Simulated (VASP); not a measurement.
# MnF2 (P4_2/mnm) in VASP: single point with PBE

Aim: the single point of MnF2 with PBE.

Program: VASP 6.6.1. These are calculated values, not measurements. Logs are shortened: lines on timing, memory, paths and dates and some standing lists are left out, and cuts for length are marked.

## Step 1: The cell of the first run

Symmetry: P4_2/mnm, No. 136, tetragonal system. Conventional cell: a = 4.874 Å, b = 4.874 Å, c = 3.311 Å, α = 90.00°, β = 90.00°, γ = 90.00°. Mn (site symmetry mmm) has 6 F at 2.10 to 2.13 Å within 2.8 Å. F (site symmetry m2m) has 3 Mn at 2.10 to 2.13 Å and 1 F at 2.68 Å within 2.8 Å.

## Step 2: Single point, PBE, collinear spin, ferromagnetic start

File INCAR:

```
SYSTEM = MnF2
PREC = Accurate
ENCUT = 520
EDIFF = 1E-6
ISMEAR = -1
SIGMA = 0.05
LREAL = .FALSE.
LASPH = .TRUE.
NELM = 150
ALGO = Normal
ISIF = 2
LWAVE = .FALSE.
LCHARG = .FALSE.
ISPIN = 2
MAGMOM = 4 4 0 0 0 0
LORBIT = 11
LMAXMIX = 4
GGA = PE
NBANDS = 40
```

File KPOINTS:

```
regular mesh
0
G
  5 5 7
  0 0 0
```

File POSCAR:

```
MnF2
1.0
    4.8738000000      0.0000000000      0.0000000000
    0.0000000000      4.8738000000      0.0000000000
    0.0000000000      0.0000000000      3.3107000000
Mn F
2 4
Direct
    0.5000000000      0.5000000000      0.5000000000
    0.0000000000      0.0000000000      0.0000000000
    0.8053000000      0.1947000000      0.5000000000
    0.6947000000      0.6947000000      0.0000000000
    0.1947000000      0.8053000000      0.5000000000
    0.3053000000      0.3053000000      0.0000000000
```

Potentials or basis: VASP PAW PBE potentials, release 64 (Mn_pv, F).

Started as:

```bash
cat potpaw_PBE.64/Mn_pv/POTCAR potpaw_PBE.64/F/POTCAR > POTCAR
mpirun -np 1 vasp_std > vasp.out
```

OUTCAR:

```text
SYSTEM = MnF2
   PREC = Accurate
   ENCUT = 520
   EDIFF = 1E-6
   ISMEAR = -1
   LREAL = .FALSE.
   LASPH = .TRUE.
   NELM = 150
   ISIF = 2
   ISPIN = 2
   LORBIT = 11
   GGA = PE

 ion  position               nearest neighbor table
   1  0.500  0.500  0.500-   3 2.10   5 2.10   4 2.13   6 2.13   4 2.13   6 2.13
   2  0.000  0.000  0.000-   4 2.10   6 2.10   5 2.13   3 2.13   3 2.13   5 2.13
   3  0.805  0.195  0.500-   1 2.10   2 2.13   2 2.13
   4  0.695  0.695  0.000-   2 2.10   1 2.13   1 2.13
   5  0.195  0.805  0.500-   1 2.10   2 2.13   2 2.13
   6  0.305  0.305  0.000-   2 2.10   1 2.13   1 2.13

  LATTYP: Found a simple tetragonal cell.
 ALAT       =     4.8738000000
 C/A-ratio  =     0.6792851574

  Lattice vectors:

 A1 = (   4.8738000000,   0.0000000000,   0.0000000000)
 A2 = (   0.0000000000,   4.8738000000,   0.0000000000)
 A3 = (   0.0000000000,   0.0000000000,   3.3107000000)

Analysis of symmetry for initial positions (statically):
=====================================================================
 Subroutine PRICEL returns:
 Original cell was already a primitive cell.

 Routine SETGRP: Setting up the symmetry group for a
 simple tetragonal supercell.

 Subroutine GETGRP returns: Found 16 space group operations
 (whereof  8 operations were pure point group operations)
 out of a pool of 16 trial point group operations.

The static configuration has the point symmetry D_2h.
 The point group associated with its full space group is D_4h.

Analysis of symmetry for dynamics (positions and initial velocities):
=====================================================================
 Subroutine PRICEL returns:
 Original cell was already a primitive cell.

 Routine SETGRP: Setting up the symmetry group for a
 simple tetragonal supercell.

 Subroutine GETGRP returns: Found 16 space group operations
 (whereof  8 operations were pure point group operations)
 out of a pool of 16 trial point group operations.

The dynamic configuration has the point symmetry D_2h.
 The point group associated with its full space group is D_4h.

Analysis of structural, dynamic, and magnetic symmetry:
=====================================================================
 Subroutine PRICEL returns:
 Original cell was already a primitive cell.

 Routine SETGRP: Setting up the symmetry group for a
 simple tetragonal supercell.

 Subroutine GETGRP returns: Found 16 space group operations
 (whereof  8 operations were pure point group operations)
 out of a pool of 16 trial point group operations.

The overall configuration has the point symmetry D_2h.
 The point group associated with its full space group is D_4h.

 Subroutine INISYM returns: Found 16 space group operations
 (whereof  8 operations are pure point group operations),
 and found     1 'primitive' translations

----------------------------------------------------------------------------------------

                                     Primitive cell

  volume of cell :      78.6421

  direct lattice vectors                    reciprocal lattice vectors
     4.873800000  0.000000000  0.000000000     0.205178711  0.000000000  0.000000000
     0.000000000  4.873800000  0.000000000     0.000000000  0.205178711  0.000000000
     0.000000000  0.000000000  3.310700000     0.000000000  0.000000000  0.302050926

  length of vectors
     4.873800000  4.873800000  3.310700000     0.205178711  0.205178711  0.302050926

  position of ions in fractional coordinates (direct lattice)
     0.500000000  0.500000000  0.500000000
     0.000000000  0.000000000  0.000000000
     0.805300000  0.194700000  0.500000000
     0.694700000  0.694700000  0.000000000
     0.194700000  0.805300000  0.500000000
     0.305300000  0.305300000  0.000000000

  ion indices of the primitive-cell ions
   primitive index   ion index
                 1           1
                 2           2
                 3           3
                 4           4
                 5           5
                 6           6

----------------------------------------------------------------------------------------
[... 31 lines left out ...]
  0.400000  0.200000  0.000000      8.000000
  0.400000  0.400000  0.000000      4.000000
[... 16 lines left out ...]
  0.400000  0.200000  0.428571     16.000000
  0.400000  0.400000  0.428571      8.000000
   k-points           NKPTS =     24   k-points in BZ     NKDIM =     24   number of bands    NBANDS=     40
   number of dos      NEDOS =    301   number of ions     NIONS =      6
   total plane-waves  NPLWV =  36288
   dimension x,y,z NGX =    36 NGY =   36 NGZ =   28
   dimension x,y,z NGXF=    72 NGYF=   72 NGZF=   56
   ions per type =               2   4
   NGX,Y,Z   is equivalent  to a cutoff of  12.28, 12.28, 14.06 a.u.
   NGXF,Y,Z  is equivalent  to a cutoff of  24.56, 24.56, 28.12 a.u.
 SYSTEM =  MnF2
   PREC   = accura    normal or accurate (medium, high low for compatibility)
   ISTART =      0    job   : 0-new  1-cont  2-samecut
   ICHARG =      2    charge: 1-file 2-atom 10-const
   ISPIN  =      2    spin polarized calculation?
   LNONCOLLINEAR =      F non collinear calculations
   LSORBIT =      F    spin-orbit coupling
   LASPH  =      T    aspherical Exc in radial PAW
   ENCUT  =  520.0 eV  38.22 Ry    6.18 a.u.   9.06  9.06  6.16*2*pi/ulx,y,z
   NELM   =    150;   NELMIN=  2; NELMDL= -5     # of ELM steps
   EDIFF  = 0.1E-05   stopping-criterion for ELM
   LREAL  =      F    real-space projection
   EDIFFG = 0.1E-04   stopping-criterion for IOM
   NSW    =      0    number of steps for IOM
   IBRION =     -1    ionic relax: 0-MD 1-quasi-New 2-CG
   NFREE  =      0    steps in history (QN), initial steepest desc. (CG)
   ISIF   =      2    stress and relaxation
   ISYM   =      2    0-nonsym 1-usesym 2-fastsym
   POTIM  = 0.5000    time-step for ionic-motion
   TEBEG  =    0.0;   TEEND  =   0.0 temperature during run
   PSTRESS=    0.0 pullay stress
   NELECT =      54.0000    total number of electrons
   NUPDOWN=      -1.0000    fix difference up-down
   EMIN   =  10.00;   EMAX   =-10.00  energy-range for DOS
   EFERMI =   0.00;   METHOD = LEGACY
   ISMEAR =    -1;   SIGMA  =   0.05  broadening in eV -4-tet -1-fermi 0-gaus
   EFERMI_NEDOS =   21; number of points for ismear=-14 and -15
   IALGO  =     38    algorithm
   IMIX   =      4    mixing-type and parameters
     AMIX     =   0.40;   BMIX     =  1.00
     AMIX_MAG =   1.60;   BMIX_MAG =  1.00
  volume/ion in A,a.u.               =      13.11        88.45
  Fermi-wavevector in a.u.,A,eV,Ry     =   1.444290  2.729312 28.381385  2.085973
  Thomas-Fermi vector in A             =   2.562601
   LORBIT       =     11    0 simple, 1 ext, 2 COOP (PROOUT), +10 PAW based schemes
   GGA     = PE    functional components
   LHFCALC =     F    Hartree Fock is set to
   AEXX    =    0.0000 exact exchange contribution
   IVDW    =     0    specifies the selected vdW correction
   LEPSILON=     F    determine dielectric tensor
   LRPA    =     F    only Hartree local field effects (RPA)
 spin polarized calculation
  energy-cutoff  :      520.00
  volume of cell :       78.64
 maximum number of plane-waves:      2129
   NGX = 19   NGY = 19   NGZ = 13

 number of electron      54.0000032 magnetization      10.0000086

 number of electron      54.0000032 magnetization       9.9999979

 Free energy of the ion-electron system (eV)
  ---------------------------------------------------
  ext. energy  EPLUGINS =         0.00000000
  ---------------------------------------------------
  free energy    TOTEN  =       -39.29929071 eV

  energy without entropy =      -39.29929058  energy(sigma->0) =      -39.29929065

 E-fermi :   3.9814     XC(G=0):  -9.7526

 val. band max:        3.4066526828   @ k =   0.0000   0.0000   0.0000
 cond. band min:       4.5290609319   @ k =   0.0000   0.0000   0.0000
 fundamental gap:      1.1224082491
 Fermi energy:         3.9813554722

 spin component 1

 k-point     1 :       0.0000    0.0000    0.0000
  band No.  band energies     occupation
      1     -46.7798      1.00000
      2     -46.7798      1.00000
      3     -46.7199      1.00000
      4     -46.7199      1.00000
      5     -46.7152      1.00000
      6     -46.7133      1.00000
[... 997 lines left out ...]
     38      12.5468      0.00000
     39      12.7421      0.00000
 Fermi energy:         3.9813554722

 spin component 2

 k-point     1 :       0.0000    0.0000    0.0000
  band No.  band energies     occupation
      1     -41.8200      1.00000
      2     -41.8200      1.00000
      3     -41.7485      1.00000
      4     -41.7485      1.00000
      5     -41.7386      1.00000
      6     -41.7359      1.00000
[... 997 lines left out ...]
     38      13.2133      0.00000
     39      13.6296      0.00000
 [bands above 39 left out]

------------------------ aborting loop because EDIFF is reached ----------------------------------------

  FORCE on cell =-STRESS in cart. coord.  units (eV):
  Direction    XX          YY          ZZ          XY          YZ          ZX
  --------------------------------------------------------------------------------------
  -------------------------------------------------------------------------------------
  Total        1.7537509      1.7537509      1.9847231      0.0000000      0.0000000      0.0000000
  in kB       35.7291966     35.7291966     40.4347972      0.0000000      0.0000000      0.0000000
  external PRESSURE =      37.2977301 kB  Pullay stress =       0.0000000 kB

 VOLUME and BASIS-vectors are now :
 -----------------------------------------------------------------------------
  energy-cutoff  :      520.00
  volume of cell :       78.64
      direct lattice vectors                 reciprocal lattice vectors
     4.873800000  0.000000000  0.000000000     0.205178711  0.000000000  0.000000000
     0.000000000  4.873800000  0.000000000     0.000000000  0.205178711  0.000000000
     0.000000000  0.000000000  3.310700000     0.000000000  0.000000000  0.302050926

 POSITION                                       TOTAL-FORCE (eV/Angst)
 -----------------------------------------------------------------------------------
      2.43690      2.43690      1.65535         0.000000     -0.000000      0.000000
      0.00000      0.00000      0.00000         0.000000     -0.000000      0.000000
      3.92487      0.94893      1.65535        -0.031050      0.031050      0.000000
      3.38583      3.38583      0.00000         0.031050      0.031050      0.000000
      0.94893      3.92487      1.65535         0.031050     -0.031050      0.000000
      1.48797      1.48797      0.00000        -0.031050     -0.031050      0.000000
 -----------------------------------------------------------------------------------
    total drift:                                0.000000      0.000000      0.000000

  FREE ENERGIE OF THE ION-ELECTRON SYSTEM (eV)
  ---------------------------------------------------
  free  energy   TOTEN  =       -39.2992907144 eV

  energy  without entropy=      -39.2992905848  energy(sigma->0) =      -39.29929065

 total charge

# of ion       s       p       d       tot
------------------------------------------
    1        0.164   6.146   4.950  11.260
    2        0.164   6.146   4.950  11.260
    3        1.735   4.368   0.000   6.103
    4        1.735   4.368   0.000   6.103
    5        1.735   4.368   0.000   6.103
    6        1.735   4.368   0.000   6.103
--------------------------------------------------
tot          7.268  29.762   9.899  46.929

 magnetization (x)

# of ion       s       p       d       tot
------------------------------------------
    1        0.024   0.021   4.544   4.590
    2        0.024   0.021   4.544   4.590
    3        0.009   0.081   0.000   0.090
    4        0.009   0.081   0.000   0.090
    5        0.009   0.081   0.000   0.090
    6        0.009   0.081   0.000   0.090
--------------------------------------------------
tot          0.083   0.369   9.088   9.540
```

Wall time 2.4 min (1 thread of Intel Xeon Platinum 8259CL at 2.50GHz (Skylake/Cascade Lake), shared host); peak memory 0.27 GiB.

What came out:

```yaml
Free_energy: -39.2993 eV
Pressure: 3.7 GPa
Largest_force: 0.044 eV/Å
Band_gap_on_the_k_mesh: 1.12 eV
Net_moment: 10.00 μB per cell
Site_moments: Mn +4.59; F +0.09 μB
Valence_electrons_inside_the_program's_atomic_spheres: Mn 11.26; F 6.10
```

Forces in eV/Å, atoms in the order of the input:
```
Mn   0.000  0.000  0.000
Mn   0.000  0.000  0.000
F   -0.031  0.031  0.000
F    0.031  0.031  0.000
F    0.031 -0.031  0.000
F   -0.031 -0.031  0.000
```

Levels at points of the mesh, in eV from the valence-band top:
Spin up:
```tsv
k point	band 28	band 29	band 30	band 31	band 32	band 33	band 34	band 35	band 36	band 37
(0.00, 0.00, 0.00)	-1.77	-1.57	-0.56	-0.56	0.00	1.12	6.48	6.48	7.78	9.54
```
Spin down:
```
           k point  band 19  band 20  band 21  band 22  band 23  band 24  band 25  band 26
(0.00, 0.00, 0.00)    -5.07    -4.68    -4.68    -4.39     1.70     1.75     2.14     2.22
```

Caveat: the cell stands under pressure; the run started ferromagnetic, and an antiferromagnetic order may lie lower in energy. A k mesh can miss the band edges.
